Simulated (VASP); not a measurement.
# SrIr2 (Fd-3m) in VASP: a series of runs

The runs below take SrIr2 through single point, with r2SCAN.

Everything below comes from runs of VASP 6.6.1. Logs are shortened: lines on timing, memory, paths and dates and some standing lists are left out, and cuts for length are marked.

## (1) The cell of the first run

The structure is cubic, space group Fd-3m (No. 227). Conventional cell: a = 7.699 Å, b = 7.699 Å, c = 7.699 Å, α = 90.00°, β = 90.00°, γ = 90.00°. Sr (site symmetry -43m) has 12 Ir at 3.19 Å and 4 Sr at 3.33 Å within 4.2 Å. Ir (site symmetry -3m) has 6 Ir at 2.72 Å and 6 Sr at 3.19 Å within 3.6 Å.

## (2) Single point, r2SCAN

POSCAR reads:

```
SrIr2
1.0
    0.0000000000      3.8495912729      3.8495912729
    3.8495912729      0.0000000000      3.8495912729
    3.8495912729      3.8495912729      0.0000000000
Sr Ir
2 4
Direct
    0.0000000000      0.0000000000      0.0000000000
    0.2500000000      0.2500000000      0.2500000000
    0.6250000000      0.6250000000      0.6250000000
    0.1250000000      0.6250000000      0.6250000000
    0.6250000000      0.6250000000      0.1250000000
    0.6250000000      0.1250000000      0.6250000000
```

INCAR.step1 reads:

```
ALGO = Normal ; EDIFF = 1E-4
ENCUT = 520 ; GGA = PE
ISMEAR = -1 ; LASPH = T
LCHARG = F ; LREAL = F
LWAVE = T ; NBANDS = 37
NELM = 60 ; PREC = Accurate
SIGMA = 0.1
```

INCAR.step2 reads:

```
ALGO = Normal ; EDIFF = 1E-6
ENCUT = 520 ; ISIF = 2
ISMEAR = -1 ; ISTART = 1
LASPH = T ; LCHARG = T
LELF = T ; LMIXTAU = T
LREAL = F ; LVHAR = T
LWAVE = F ; METAGGA = R2SCAN
NBANDS = 37 ; NELM = 60
PREC = Accurate ; SIGMA = 0.1
```

KPOINTS reads:

```
k-points
0
Gamma
  7 7 7
```

Potentials or basis: VASP PAW PBE potentials, release 64 (Sr_sv, Ir).

Started as:

```sh
$ cat potpaw_PBE.64/Sr_sv/POTCAR potpaw_PBE.64/Ir/POTCAR > POTCAR
$ cp INCAR.step1 INCAR
$ mpirun -np 1 vasp_std > vasp.out
$ cp INCAR.step2 INCAR
$ mpirun -np 1 vasp_std > vasp.out
```

OUTCAR:

```text
EDIFF = 1E-6
   ENCUT = 520
   ISIF = 2
   ISMEAR = -1
   ISTART = 1
   LASPH = T
   LREAL = F
   METAGGA = R2SCAN
   NELM = 60
   PREC = Accurate

 ion  position               nearest neighbor table
   1  0.000  0.000  0.000-   3 3.19   5 3.19   6 3.19   3 3.19   4 3.19   5 3.19   3 3.19   4 3.19
                             6 3.19   4 3.19   5 3.19   6 3.19   2 3.33   2 3.33   2 3.33   2 3.33
   2  0.250  0.250  0.250-   4 3.19   5 3.19   6 3.19   3 3.19   4 3.19   6 3.19   3 3.19   4 3.19
                             5 3.19   3 3.19   5 3.19   6 3.19   1 3.33   1 3.33   1 3.33   1 3.33
   3  0.625  0.625  0.625-   4 2.72   5 2.72   6 2.72   5 2.72   6 2.72   4 2.72   1 3.19   2 3.19
                             1 3.19   2 3.19   1 3.19   2 3.19
   4  0.125  0.625  0.625-   3 2.72   5 2.72   6 2.72   3 2.72   5 2.72   6 2.72   2 3.19   1 3.19
                             1 3.19   2 3.19   2 3.19   1 3.19
   5  0.625  0.625  0.125-   3 2.72   3 2.72   4 2.72   6 2.72   6 2.72   4 2.72   1 3.19   2 3.19
                             1 3.19   2 3.19   1 3.19   2 3.19
   6  0.625  0.125  0.625-   3 2.72   5 2.72   3 2.72   4 2.72   5 2.72   4 2.72   2 3.19   1 3.19
                             2 3.19   2 3.19   1 3.19   1 3.19

  LATTYP: Found a face centered cubic cell.
 ALAT       =     7.6991825458

  Lattice vectors:

 A1 = (   0.0000000000,   3.8495912729,   3.8495912729)
 A2 = (   3.8495912729,   0.0000000000,   3.8495912729)
 A3 = (   3.8495912729,   3.8495912729,   0.0000000000)

Analysis of symmetry for initial positions (statically):
=====================================================================
 Subroutine PRICEL returns:
 Original cell was already a primitive cell.

 Routine SETGRP: Setting up the symmetry group for a
 face centered cubic supercell.

 Subroutine GETGRP returns: Found 48 space group operations
 (whereof 24 operations were pure point group operations)
 out of a pool of 48 trial point group operations.

The static configuration has the point symmetry T_d .
 The point group associated with its full space group is O_h .

Analysis of symmetry for dynamics (positions and initial velocities):
=====================================================================
 Subroutine PRICEL returns:
 Original cell was already a primitive cell.

 Routine SETGRP: Setting up the symmetry group for a
 face centered cubic supercell.

 Subroutine GETGRP returns: Found 48 space group operations
 (whereof 24 operations were pure point group operations)
 out of a pool of 48 trial point group operations.

The dynamic configuration has the point symmetry T_d .
 The point group associated with its full space group is O_h .

 Subroutine INISYM returns: Found 48 space group operations
 (whereof 24 operations are pure point group operations),
 and found     1 'primitive' translations

----------------------------------------------------------------------------------------

                                     Primitive cell

  volume of cell :     114.0969

  direct lattice vectors                    reciprocal lattice vectors
     0.000000000  3.849591273  3.849591273    -0.129883919  0.129883919  0.129883919
     3.849591273  0.000000000  3.849591273     0.129883919 -0.129883919  0.129883919
     3.849591273  3.849591273  0.000000000     0.129883919  0.129883919 -0.129883919

  length of vectors
     5.444144188  5.444144188  5.444144188     0.224965546  0.224965546  0.224965546

  position of ions in fractional coordinates (direct lattice)
     0.000000000  0.000000000  0.000000000
     0.250000000  0.250000000  0.250000000
     0.625000000  0.625000000  0.625000000
     0.125000000  0.625000000  0.625000000
     0.625000000  0.625000000  0.125000000
     0.625000000  0.125000000  0.625000000

  ion indices of the primitive-cell ions
   primitive index   ion index
                 1           1
                 2           2
                 3           3
                 4           4
                 5           5
                 6           6

----------------------------------------------------------------------------------------

 KPOINTS: k-points

Automatic generation of k-mesh.
 Grid dimensions read from file:
 generate k-points for:    7    7    7

 Generating k-lattice:

  Cartesian coordinates                     Fractional coordinates (reciprocal lattice)
    -0.018554846  0.018554846  0.018554846     0.142857143  0.000000000  0.000000000
     0.018554846 -0.018554846  0.018554846     0.000000000  0.142857143  0.000000000
     0.018554846  0.018554846 -0.018554846     0.000000000  0.000000000  0.142857143

  Length of vectors
     0.032137935  0.032137935  0.032137935

  Shift w.r.t. Gamma in fractional coordinates (k-lattice)
     0.000000000  0.000000000  0.000000000

 Subroutine IBZKPT returns following result:
 ===========================================

 Found     20 irreducible k-points:

 Following reciprocal coordinates:
            Coordinates               Weight
  0.000000  0.000000  0.000000      1.000000
  0.142857  0.000000  0.000000      8.000000
  0.285714  0.000000  0.000000      8.000000
  0.428571  0.000000  0.000000      8.000000
  0.142857  0.142857  0.000000      6.000000
  0.285714  0.142857  0.000000     24.000000
[... 12 lines left out ...]
 -0.428571  0.428571  0.142857     24.000000
 -0.285714  0.428571  0.142857     24.000000
   k-points           NKPTS =     20   k-points in BZ     NKDIM =     20   number of bands    NBANDS=     37
   number of dos      NEDOS =    301   number of ions     NIONS =      6
   total plane-waves  NPLWV =  64000
   dimension x,y,z NGX =    40 NGY =   40 NGZ =   40
   dimension x,y,z NGXF=    80 NGYF=   80 NGZF=   80
   ions per type =               2   4
   NGX,Y,Z   is equivalent  to a cutoff of  12.21, 12.21, 12.21 a.u.
   NGXF,Y,Z  is equivalent  to a cutoff of  24.43, 24.43, 24.43 a.u.
 SYSTEM =  unknown system
   PREC   = accura    normal or accurate (medium, high low for compatibility)
   ISTART =      1    job   : 0-new  1-cont  2-samecut
   ICHARG =      0    charge: 1-file 2-atom 10-const
   ISPIN  =      1    spin polarized calculation?
   LNONCOLLINEAR =      F non collinear calculations
   LSORBIT =      F    spin-orbit coupling
   LASPH  =      T    aspherical Exc in radial PAW
   ENCUT  =  520.0 eV  38.22 Ry    6.18 a.u.  10.12 10.12 10.12*2*pi/ulx,y,z
   NELM   =     60;   NELMIN=  2; NELMDL=  0     # of ELM steps
   EDIFF  = 0.1E-05   stopping-criterion for ELM
   LREAL  =      F    real-space projection
   EDIFFG = 0.1E-04   stopping-criterion for IOM
   NSW    =      0    number of steps for IOM
   IBRION =     -1    ionic relax: 0-MD 1-quasi-New 2-CG
   NFREE  =      0    steps in history (QN), initial steepest desc. (CG)
   ISIF   =      2    stress and relaxation
   ISYM   =      2    0-nonsym 1-usesym 2-fastsym
   POTIM  = 0.5000    time-step for ionic-motion
   TEBEG  =    0.0;   TEEND  =   0.0 temperature during run
   PSTRESS=    0.0 pullay stress
   NELECT =      56.0000    total number of electrons
   NUPDOWN=      -1.0000    fix difference up-down
   EMIN   =  10.00;   EMAX   =-10.00  energy-range for DOS
   EFERMI =   0.00;   METHOD = LEGACY
   ISMEAR =    -1;   SIGMA  =   0.10  broadening in eV -4-tet -1-fermi 0-gaus
   EFERMI_NEDOS =   21; number of points for ismear=-14 and -15
   IALGO  =     38    algorithm
   IMIX   =      4    mixing-type and parameters
     AMIX     =   0.40;   BMIX     =  1.00
     AMIX_MAG =   1.60;   BMIX_MAG =  1.00
  volume/ion in A,a.u.               =      19.02       128.33
  Fermi-wavevector in a.u.,A,eV,Ry     =   1.291357  2.440310 22.689104  1.667602
  Thomas-Fermi vector in A             =   2.423132
   LORBIT       =      0    0 simple, 1 ext, 2 COOP (PROOUT), +10 PAW based schemes
   METAGGA = R2SCAN    functional components
   LHFCALC =     F    Hartree Fock is set to
   AEXX    =    0.0000 exact exchange contribution
   IVDW    =     0    specifies the selected vdW correction
   LEPSILON=     F    determine dielectric tensor
   LRPA    =     F    only Hartree local field effects (RPA)
 non-spin polarized calculation
  energy-cutoff  :      520.00
  volume of cell :      114.10
 maximum number of plane-waves:      3119
   NGX = 21   NGY = 21   NGZ = 21

 number of electron      56.0000000 magnetization

 Free energy of the ion-electron system (eV)
  ---------------------------------------------------
  ext. energy  EPLUGINS =         0.00000000
  ---------------------------------------------------
  free energy    TOTEN  =      -241.80887256 eV

  energy without entropy =     -241.62299760  energy(sigma->0) =     -241.71593508

 E-fermi :   5.9599     XC(G=0): -12.7347

 val. band max:        5.9468309149   @ k =  -0.4286   0.4286   0.1429
 cond. band min:       5.9815712821   @ k =   0.4286   0.0000   0.0000
 fundamental gap:      0.0347403672
 Fermi energy:         5.9598976606

 k-point     1 :       0.0000    0.0000    0.0000
  band No.  band energies     occupation
      1     -29.5960      2.00000
      2     -29.3873      2.00000
      3     -11.3533      2.00000
      4     -11.3533      2.00000
      5     -11.3533      2.00000
      6     -10.8315      2.00000
[... 29 lines left out ...]
     36      10.9337      0.00000
     37      10.9337      0.00000

 k-point     2 :       0.1429    0.0000    0.0000
  band No.  band energies     occupation
      1     -29.5879      2.00000
      2     -29.3952      2.00000
      3     -11.3613      2.00000
      4     -11.3613      2.00000
      5     -11.3485      2.00000
      6     -10.8495      2.00000
[... 29 lines left out ...]
     36      10.7714      0.00000
     37      10.7714      0.00000
[... 678 lines left out ...]
     36      10.6223      0.00000
     37      11.1745      0.00000

 k-point    20 :      -0.2857    0.4286    0.1429
  band No.  band energies     occupation
      1     -29.5050      2.00000
      2     -29.4769      2.00000
      3     -11.5107      2.00000
      4     -11.4613      2.00000
      5     -11.1543      2.00000
      6     -11.0394      2.00000
[... 29 lines left out ...]
     36      10.5664      0.00000
     37      11.7088      0.00000

------------------------ aborting loop because EDIFF is reached ----------------------------------------

  FORCE on cell =-STRESS in cart. coord.  units (eV):
  Direction    XX          YY          ZZ          XY          YZ          ZX
  --------------------------------------------------------------------------------------
  -------------------------------------------------------------------------------------
  Total        0.5999087      0.5999087      0.5999087     -0.0000000     -0.0000000      0.0000000
  in kB        8.4240687      8.4240687      8.4240687     -0.0000000     -0.0000000      0.0000000
  external PRESSURE =       8.4240687 kB  Pullay stress =       0.0000000 kB

 VOLUME and BASIS-vectors are now :
 -----------------------------------------------------------------------------
  energy-cutoff  :      520.00
  volume of cell :      114.10
      direct lattice vectors                 reciprocal lattice vectors
     0.000000000  3.849591273  3.849591273    -0.129883919  0.129883919  0.129883919
     3.849591273  0.000000000  3.849591273     0.129883919 -0.129883919  0.129883919
     3.849591273  3.849591273  0.000000000     0.129883919  0.129883919 -0.129883919

 POSITION                                       TOTAL-FORCE (eV/Angst)
 -----------------------------------------------------------------------------------
      0.00000      0.00000      0.00000        -0.000000     -0.000000      0.000000
      1.92480      1.92480      1.92480         0.000000      0.000000     -0.000000
      4.81199      4.81199      4.81199         0.000000      0.000000     -0.000000
      4.81199      2.88719      2.88719         0.000000      0.000000     -0.000000
      2.88719      2.88719      4.81199         0.000000      0.000000     -0.000000
      2.88719      4.81199      2.88719         0.000000      0.000000     -0.000000
 -----------------------------------------------------------------------------------
    total drift:                                0.000000      0.000000      0.000000

  FREE ENERGIE OF THE ION-ELECTRON SYSTEM (eV)
  ---------------------------------------------------
  free  energy   TOTEN  =      -241.8088725596 eV

  energy  without entropy=     -241.6229976044  energy(sigma->0) =     -241.71593508
```

Run time: 2.5 min. Hardware: 1 thread of Intel Xeon 6975P-C (Granite Rapids), shared host; peak memory 0.3 GiB.

What came out:

```
Free energy            : -241.8089 eV
Pressure               : 0.8 GPa
Band gap on the k mesh : zero (bands 28 and 29 overlap by 1.26 eV)
```

Levels at points of the mesh, in eV from the Fermi level:
| k point | band 26 | band 27 | band 28 | band 29 | band 30 | band 31 |
| --- | --- | --- | --- | --- | --- | --- |
| (0.00, 0.00, 0.00) | -0.21 | 1.01 | 1.01 | 1.29 | 1.46 | 1.46 |

Caveat: the PAW data sets were made with another functional, which shifts forces and pressure a little; spin-orbit coupling is left out, which moves the levels of the heavy elements.

[end of part 1 of 2]

The gap in the log of VASP goes by the Fermi energy; the results here count the filled bands.